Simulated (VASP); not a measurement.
# YPt under strain, part 2 of 2

How does the pressure of YPt answer to a change of volume? The bands are shown for each cell. All runs use PBEsol. Left out of this account: 1 further run (self-consistent run: a reference on another mesh). The start is a computed cell from the Materials Project.

VASP 6.6.1; PBEsol; plane waves and PAW (Y_sv, Pt).

Still holding for the runs below: Spin-orbit coupling is off here; with elements this heavy it splits and shifts levels by tenths of an eV or more.

So far, pressure (GPa): step 2 (bands, cell as listed) -3.45; step 3 (cell volume +4.0 %) -7.16; step 4 (cell volume +8.0 %) -10.1; step 5 (bands, sheared, principal strains -1.5, +0.2, +1.3 %) -3.27.

### Step 6. Bands, volume times 0.96

The cell is compressed evenly, with fractional positions held.

INCAR

```
SYSTEM = YPt
PREC = Accurate
ENCUT = 400
EDIFF = 1E-06
NELM = 100
ISMEAR = -1
SIGMA = 0.05
LREAL = .FALSE.
ALGO = Normal
GGA = PS
NBANDS = 64
LASPH = .TRUE.
LORBIT = 11
LWAVE = .FALSE.
LCHARG = .FALSE.
KPAR = 8
```

POSCAR

```
YPt
1.0
    6.9510029971      0.0000000000      0.0000000000
    0.0000000000      4.4526900060      0.0000000000
    0.0000000000      0.0000000000      5.4770937440
Y Pt
4 4
Direct
    0.1819799900      0.2500000000      0.6396335300
    0.8180200100      0.7500000000      0.3603664700
    0.3180200100      0.7500000000      0.1396335300
    0.6819799900      0.2500000000      0.8603664700
    0.0428388100      0.2500000000      0.1528810400
    0.9571611900      0.7500000000      0.8471189600
    0.4571611900      0.7500000000      0.6528810400
    0.5428388100      0.2500000000      0.3471189600
```

KPOINTS

```
Automatic mesh
0
Gamma
5 7 6
0 0 0
```

KPOINTS_OPT

```
Line mode
12
Line-mode
Reciprocal
  0.00000000   0.00000000   0.00000000 GAMMA
  0.00000000   0.50000000   0.00000000 X

  0.00000000   0.50000000   0.00000000 X
  0.00000000   0.50000000   0.50000000 S

  0.00000000   0.50000000   0.50000000 S
  0.00000000   0.00000000   0.50000000 Y

  0.00000000   0.00000000   0.50000000 Y
  0.00000000   0.00000000   0.00000000 GAMMA

  0.00000000   0.00000000   0.00000000 GAMMA
  0.50000000   0.00000000   0.00000000 Z

  0.50000000   0.00000000   0.00000000 Z
  0.50000000   0.50000000   0.00000000 U

  0.50000000   0.50000000   0.00000000 U
  0.50000000   0.50000000   0.50000000 R

  0.50000000   0.50000000   0.50000000 R
  0.50000000   0.00000000   0.50000000 T

  0.50000000   0.00000000   0.50000000 T
  0.50000000   0.00000000   0.00000000 Z

  0.00000000   0.00000000   0.50000000 Y
  0.50000000   0.00000000   0.50000000 T

  0.50000000   0.50000000   0.00000000 U
  0.00000000   0.50000000   0.00000000 X

  0.00000000   0.50000000   0.50000000 S
  0.50000000   0.50000000   0.50000000 R
```

The projector-augmented-wave data sets are Y_sv and Pt (PBE family, release 64).

The run is started by

```
> mpirun -np 8 vasp_std
```

It took 78 s on 8 MPI ranks of Intel Xeon 6975P-C (Granite Rapids), shared host; peak memory 4.8 GiB; 8.7 min of CPU time.

This step gave:

| Quantity | Value |
| --- | --- |
| SCF cycles | 14 |
| irreducible k-points | 48 |
| symmetry operations | 8 |
| free energy (TOTEN) | -65.0119 eV |
| energy at zero smearing | -64.9943 eV |
| Fermi energy | 6.396 eV |
| pressure | 1.182 GPa |

The electronic bands at the labelled points (eV, zero at the Fermi level; # counts the bands kept):

```csv
point,#23,#24,#25,#26,#27,#28,#29,#30
Γ,-1.99,-1.72,-0.72,-0.40,-0.34,0.02,1.49,1.69
0.45 of the way,-1.78,-1.46,-0.90,-0.21,0.29,0.55,0.65,0.90
X,-1.97,-1.97,0.05,0.05,0.32,0.32,0.87,0.87
0.45 of the way,-1.86,-1.86,-0.60,-0.60,0.24,0.24,1.03,1.03
S,-1.82,-1.82,-1.04,-1.04,0.50,0.50,0.61,0.61
0.55 of the way,-1.45,-1.45,-0.68,-0.68,0.01,0.01,0.94,0.94
Y,-1.54,-1.54,-0.57,-0.57,0.15,0.15,1.11,1.11
0.45 of the way,-1.67,-1.66,-1.27,-0.50,-0.33,1.11,1.15,1.25
Γ,-1.99,-1.72,-0.72,-0.40,-0.34,0.02,1.49,1.69
0.45 of the way,-1.93,-1.74,-0.51,-0.09,0.11,0.29,1.46,1.56
Z,-1.80,-1.80,0.22,0.22,0.72,0.72,1.14,1.14
0.55 of the way,-1.85,-1.85,-0.39,-0.39,0.86,0.86,1.05,1.05
U,-2.20,-2.20,0.38,0.38,0.38,0.38,1.29,1.29
0.45 of the way,-2.17,-2.17,-0.04,-0.04,-0.04,-0.04,1.51,1.51
R,-2.08,-2.08,-0.69,-0.69,-0.69,-0.69,1.85,1.85
0.45 of the way,-2.19,-2.19,-0.77,-0.77,0.24,0.24,1.30,1.30
T,-2.26,-2.26,0.36,0.36,0.77,0.77,1.19,1.19
0.55 of the way,-1.93,-1.93,0.30,0.30,0.52,0.52,1.14,1.14
Z,-1.80,-1.80,0.22,0.22,0.72,0.72,1.14,1.14
jump to Y,-1.54,-1.54,-0.57,-0.57,0.15,0.15,1.11,1.11
0.45 of the way,-2.02,-2.02,0.14,0.14,0.23,0.23,1.08,1.08
T,-2.26,-2.26,0.36,0.36,0.77,0.77,1.19,1.19
jump to U,-2.20,-2.20,0.38,0.38,0.38,0.38,1.29,1.29
0.45 of the way,-2.16,-2.16,0.30,0.30,0.37,0.37,0.94,0.94
X,-1.97,-1.97,0.05,0.05,0.32,0.32,0.87,0.87
jump to S,-1.82,-1.82,-1.04,-1.04,0.50,0.50,0.61,0.61
```

Of the projections kept (Y, Pt), the largest for each band there; the rest of the weight can lie on other orbitals:

```csv
point,#23,#24,#25,#26,#27,#28,#29,#30
Γ,Pt 0.92,Pt 0.70,Y 0.51,Pt 0.51,Y 0.68,Y 0.60,Y 0.62,Y 0.68
X,Pt 0.83,Pt 0.83,Y 0.60,Y 0.60,Y 0.59,Y 0.59,Y 0.67,Y 0.67
S,Pt 0.80,Pt 0.80,Pt 0.65,Pt 0.65,Y 0.63,Y 0.63,Y 0.59,Y 0.59
Y,Pt 0.80,Pt 0.80,Pt 0.55,Pt 0.55,Y 0.67,Y 0.67,Y 0.62,Y 0.62
Γ,Pt 0.92,Pt 0.70,Y 0.51,Pt 0.51,Y 0.68,Y 0.60,Y 0.62,Y 0.68
Z,Pt 0.73,Pt 0.73,Y 0.52,Y 0.52,Y 0.65,Y 0.65,Y 0.64,Y 0.64
```

 The pressure is 1.18 GPa.

Between step 2 and this run (cell volume -4.0 %) the value for the pressure moves from -3.45 GPa to 1.18 GPa.

### Step 7. Bands, volume times 0.92

The cell is scaled evenly once more. A prediction first. A parabola through the 4 pressures of evenly scaled cells so far, P = -3.44 -104.0 t +223 t² GPa with t = ln(V/V₁) and V₁ the volume at scale 1, gives 6.78 GPa at t = -0.0834.

INCAR is that of step 6.

Changes to POSCAR since step 6:

```diff
@@ -2,5 +2,5 @@
 1.0
-    6.9510029971      0.0000000000      0.0000000000
-    0.0000000000      4.4526900060      0.0000000000
-    0.0000000000      0.0000000000      5.4770937440
+    6.8530885040      0.0000000000      0.0000000000
+    0.0000000000      4.3899677075      0.0000000000
+    0.0000000000      0.0000000000      5.3999413017
 Y Pt
```

KPOINTS is that of step 6.

KPOINTS_OPT is that of step 6.

The run is started by

```
> mpirun -np 8 vasp_std
```

Elapsed: 84 s, on 8 MPI ranks; peak memory 4.6 GiB; 9.3 min of CPU time.

Numbers from this step:

```
free energy (TOTEN)     : -64.8340 eV
energy at zero smearing : -64.8173 eV
Fermi energy            : 6.817 eV
pressure                : 6.975 GPa
```

Electronic bands along the path, in eV, zero at the Fermi level; # counts the bands kept:

| point | #23 | #24 | #25 | #26 | #27 | #28 | #29 | #30 |
| --- | --- | --- | --- | --- | --- | --- | --- | --- |
| Γ | -2.07 | -1.76 | -0.76 | -0.44 | -0.40 | -0.01 | 1.58 | 1.72 |
| 0.45 of the way | -1.81 | -1.47 | -0.91 | -0.24 | 0.32 | 0.55 | 0.65 | 0.94 |
| X | -2.03 | -2.03 | 0.07 | 0.07 | 0.34 | 0.34 | 0.90 | 0.90 |
| 0.45 of the way | -1.91 | -1.91 | -0.61 | -0.61 | 0.23 | 0.23 | 1.11 | 1.11 |
| S | -1.88 | -1.88 | -1.06 | -1.06 | 0.54 | 0.54 | 0.64 | 0.64 |
| 0.45 of the way | -1.52 | -1.52 | -0.65 | -0.65 | -0.10 | -0.10 | 0.98 | 0.98 |
| Y | -1.56 | -1.56 | -0.57 | -0.57 | 0.11 | 0.11 | 1.13 | 1.13 |
| 0.55 of the way | -1.82 | -1.72 | -1.29 | -0.54 | -0.43 | 0.96 | 1.36 | 1.44 |
| Γ | -2.07 | -1.76 | -0.76 | -0.44 | -0.40 | -0.01 | 1.58 | 1.72 |
| 0.55 of the way | -1.96 | -1.79 | -0.36 | -0.03 | 0.14 | 0.49 | 1.53 | 1.53 |
| Z | -1.86 | -1.86 | 0.26 | 0.26 | 0.74 | 0.74 | 1.17 | 1.17 |
| 0.55 of the way | -1.90 | -1.90 | -0.41 | -0.41 | 0.86 | 0.86 | 1.06 | 1.06 |
| U | -2.28 | -2.28 | 0.39 | 0.39 | 0.39 | 0.39 | 1.33 | 1.33 |
| 0.55 of the way | -2.24 | -2.24 | -0.17 | -0.17 | -0.17 | -0.17 | 1.64 | 1.64 |
| R | -2.15 | -2.15 | -0.67 | -0.67 | -0.67 | -0.67 | 1.90 | 1.90 |
| 0.55 of the way | -2.33 | -2.33 | -0.58 | -0.58 | 0.37 | 0.37 | 1.27 | 1.27 |
| T | -2.34 | -2.34 | 0.34 | 0.34 | 0.76 | 0.76 | 1.22 | 1.22 |
| 0.55 of the way | -1.98 | -1.98 | 0.31 | 0.31 | 0.52 | 0.52 | 1.16 | 1.16 |
| Z | -1.86 | -1.86 | 0.26 | 0.26 | 0.74 | 0.74 | 1.17 | 1.17 |
| jump to Y | -1.56 | -1.56 | -0.57 | -0.57 | 0.11 | 0.11 | 1.13 | 1.13 |
| 0.45 of the way | -2.08 | -2.08 | 0.15 | 0.15 | 0.21 | 0.21 | 1.11 | 1.11 |
| T | -2.34 | -2.34 | 0.34 | 0.34 | 0.76 | 0.76 | 1.22 | 1.22 |
| jump to U | -2.28 | -2.28 | 0.39 | 0.39 | 0.39 | 0.39 | 1.33 | 1.33 |
| 0.45 of the way | -2.24 | -2.24 | 0.32 | 0.32 | 0.39 | 0.39 | 0.97 | 0.97 |
| X | -2.03 | -2.03 | 0.07 | 0.07 | 0.34 | 0.34 | 0.90 | 0.90 |
| jump to S | -1.88 | -1.88 | -1.06 | -1.06 | 0.54 | 0.54 | 0.64 | 0.64 |

Of the projections kept (Y, Pt), the largest for each band there; the rest of the weight can lie on other orbitals:

```csv
point,#23,#24,#25,#26,#27,#28,#29,#30
Γ,Pt 0.91,Pt 0.69,Y 0.51,Pt 0.51,Y 0.67,Y 0.60,Y 0.63,Y 0.68
X,Pt 0.81,Pt 0.81,Y 0.61,Y 0.61,Y 0.59,Y 0.59,Y 0.67,Y 0.67
S,Pt 0.78,Pt 0.78,Pt 0.64,Pt 0.64,Y 0.63,Y 0.63,Y 0.59,Y 0.59
Y,Pt 0.78,Pt 0.78,Pt 0.54,Pt 0.54,Y 0.67,Y 0.67,Y 0.62,Y 0.62
Γ,Pt 0.91,Pt 0.69,Y 0.51,Pt 0.51,Y 0.67,Y 0.60,Y 0.63,Y 0.68
Z,Pt 0.71,Pt 0.71,Y 0.53,Y 0.53,Y 0.65,Y 0.65,Y 0.64,Y 0.64
```

Force by atom:

```csv
atom,x (eV/Å),y (eV/Å),z (eV/Å),size
Y1,-0.0578,0.0000,0.0420,0.0715
Y2,0.0578,0.0000,-0.0420,0.0715
Y3,0.0578,0.0000,0.0420,0.0715
Y4,-0.0578,0.0000,-0.0420,0.0715
Pt5,0.0119,0.0000,0.0986,0.0993
Pt6,-0.0119,0.0000,-0.0986,0.0993
Pt7,-0.0119,0.0000,0.0986,0.0993
Pt8,0.0119,0.0000,-0.0986,0.0993
```

 The pressure is 6.98 GPa. The parabola predicted 6.78 GPa, -0.19 GPa off.

### Step 8. Bands, atoms displaced by up to 0.03 Å

The atoms are moved off their sites at random, as a crude picture of disorder.

INCAR is that of step 7.

POSCAR

```
YPt
1.0
    7.0462340500      0.0000000000      0.0000000000
    0.0000000000      4.5136933400      0.0000000000
    0.0000000000      0.0000000000      5.5521317500
Y Pt
4 4
Direct
    0.1854270000      0.2488840000      0.6387690000
    0.8164060000      0.7468380000      0.3585620000
    0.3140770000      0.7488760000      0.1404550000
    0.6786570000      0.2517180000      0.8593650000
    0.0440790000      0.2506980000      0.1527880000
    0.9601440000      0.7511130000      0.8490780000
    0.4568510000      0.7480230000      0.6530540000
    0.5431750000      0.2496180000      0.3494790000
```

KPOINTS is that of step 7.

KPOINTS_OPT is that of step 7.

The run is started by

```
> mpirun -np 8 vasp_std
```

Wall time 2 min (8 MPI ranks); peak memory 8.5 GiB.

Numbers from this step:

* SCF cycles: 15
* irreducible k-points: 106
* symmetry operations: 1
* free energy (TOTEN): -64.9508 eV
* energy at zero smearing: -64.9320 eV
* Fermi energy: 6.008 eV
* pressure: -3.340 GPa

The electronic bands at the labelled points (eV, zero at the Fermi level; # counts the bands kept):

```
          point    #23    #24    #25    #26    #27    #28   #29   #30
              Γ  -1.93  -1.66  -0.69  -0.37  -0.28   0.03  1.42  1.67
0.55 of the way  -1.70  -1.41  -0.76  -0.09  -0.01   0.63  0.73  0.82
              X  -1.92  -1.91   0.01   0.05   0.31   0.32  0.84  0.84
0.55 of the way  -1.79  -1.78  -0.72  -0.70   0.21   0.22  0.97  0.98
              S  -1.76  -1.74  -1.01  -1.01   0.46   0.47  0.60  0.63
0.55 of the way  -1.45  -1.43  -0.66  -0.64  -0.01   0.01  0.93  0.96
              Y  -1.55  -1.51  -0.59  -0.56   0.18   0.20  1.08  1.12
0.45 of the way  -1.65  -1.60  -1.29  -0.45  -0.27   1.11  1.13  1.21
              Γ  -1.93  -1.66  -0.69  -0.37  -0.28   0.03  1.42  1.67
0.45 of the way  -1.87  -1.67  -0.49  -0.06   0.10   0.30  1.39  1.54
              Z  -1.77  -1.70   0.18   0.20   0.68   0.72  1.10  1.13
0.55 of the way  -1.82  -1.78  -0.39  -0.36   0.84   0.86  1.00  1.05
              U  -2.10  -2.08   0.35   0.36   0.38   0.39  1.23  1.24
0.55 of the way  -2.05  -2.04  -0.23  -0.21  -0.20  -0.18  1.52  1.53
              R  -1.98  -1.97  -0.71  -0.70  -0.69  -0.67  1.77  1.78
0.45 of the way  -2.13  -2.11  -0.77  -0.74   0.24   0.27  1.27  1.29
              T  -2.18  -2.15   0.37   0.41   0.76   0.79  1.17  1.19
0.55 of the way  -1.90  -1.86   0.28   0.31   0.51   0.54  1.10  1.13
              Z  -1.77  -1.70   0.18   0.20   0.68   0.72  1.10  1.13
      jump to Y  -1.55  -1.51  -0.59  -0.56   0.18   0.20  1.08  1.12
0.45 of the way  -1.97  -1.96   0.12   0.13   0.25   0.29  1.06  1.09
              T  -2.18  -2.15   0.37   0.41   0.76   0.79  1.17  1.19
      jump to U  -2.10  -2.08   0.35   0.36   0.38   0.39  1.23  1.24
0.45 of the way  -2.07  -2.06   0.27   0.29   0.36   0.37  0.91  0.93
              X  -1.92  -1.91   0.01   0.05   0.31   0.32  0.84  0.84
      jump to S  -1.76  -1.74  -1.01  -1.01   0.46   0.47  0.60  0.63
```

Of the projections kept (Y, Pt), the largest for each band there; the rest of the weight can lie on other orbitals:

```
point      #23      #24      #25      #26     #27     #28     #29     #30
    Γ  Pt 0.93  Pt 0.72   Y 0.51  Pt 0.51  Y 0.68  Y 0.60  Y 0.61  Y 0.68
    X  Pt 0.83  Pt 0.83   Y 0.60   Y 0.60  Y 0.59  Y 0.59  Y 0.67  Y 0.67
    S  Pt 0.82  Pt 0.82  Pt 0.66  Pt 0.66  Y 0.63  Y 0.63  Y 0.59  Y 0.58
    Y  Pt 0.81  Pt 0.81  Pt 0.56  Pt 0.56  Y 0.68  Y 0.68  Y 0.62  Y 0.63
    Γ  Pt 0.93  Pt 0.72   Y 0.51  Pt 0.51  Y 0.68  Y 0.60  Y 0.61  Y 0.68
    Z  Pt 0.73  Pt 0.74   Y 0.52   Y 0.51  Y 0.65  Y 0.66  Y 0.64  Y 0.63
```

Force by atom:

| atom | x (eV/Å) | y (eV/Å) | z (eV/Å) | size |
| --- | --- | --- | --- | --- |
| Y1 | -0.204 | 0.016 | 0.059 | 0.213 |
| Y2 | 0.057 | 0.087 | 0.064 | 0.122 |
| Y3 | 0.155 | 0.014 | 0.020 | 0.157 |
| Y4 | 0.218 | -0.073 | 0.047 | 0.235 |
| Pt5 | -0.109 | -0.037 | -0.085 | 0.143 |
| Pt6 | -0.103 | -0.025 | -0.030 | 0.110 |
| Pt7 | 0.031 | 0.055 | -0.040 | 0.075 |
| Pt8 | -0.046 | -0.037 | -0.035 | 0.069 |

 The pressure is -3.34 GPa, and the symmetry operations fall from 8 to 1.

### Step 9. The runs together

| cell | mesh | pressure (GPa) | gap (eV) |
| --- | --- | --- | --- |
| cell as listed | 5×7×6 | -3.45 | none |
| volume times 1.04 | 5×7×6 | -7.16 | none |
| volume times 1.08 | 5×7×6 | -10.12 | none |
| sheared, principal strains -1.5, +0.2, +1.3 % | 5×7×6 | -3.27 | none |
| volume times 0.96 | 5×7×6 | 1.18 | none |
| volume times 0.92 | 5×7×6 | 6.98 | none |
| atoms displaced by up to 0.03 Å | 5×7×6 | -3.34 | none |

### Step 10. Summary of results

```json
{
  "pressure, cell as listed": "-3.45 GPa",
  "pressure, volume times 1.04": "-7.16 GPa",
  "pressure, volume times 1.08": "-10.1 GPa",
  "pressure, sheared, principal strains -1.5, +0.2, +1.3 %": "-3.27 GPa",
  "pressure, volume times 0.96": "1.18 GPa",
  "pressure, volume times 0.92": "6.98 GPa",
  "pressure, atoms displaced by up to 0.03 Å": "-3.34 GPa",
  "bulk modulus at the listed volume, shape and positions held": "105 GPa"
}
```

In words: The slope of pressure against ln V at the listed volume gives a bulk modulus of 105 GPa at fixed shape and positions, an upper bound since the atoms bear forces (not that of equilibrium, since the cell bears -3.5 GPa there). The atoms were not relaxed in the changed cells. Spin-orbit coupling is left out, and with elements this heavy it would split and shift bands near the Fermi level.

[Lines on the potential files, build, host, timing and source positions are cut from VASP's logs without a mark.]

[Logs are printed without paths, hosts, clocks, repeated set-up lines and the standing remarks that a program may print on its own settings, such as how far it seeks lower states.]

[Hosts, paths, dates, database ids (printed as entryN), source tags and the programs' standing remarks are cut or masked in the printed files.]

[A measured line is paired with the nearest computed mode of its activity, which favours agreement.]

[In band tables of VASP the shares of atoms and orbitals are scaled to a sum of 1 inside the atoms' spheres.]
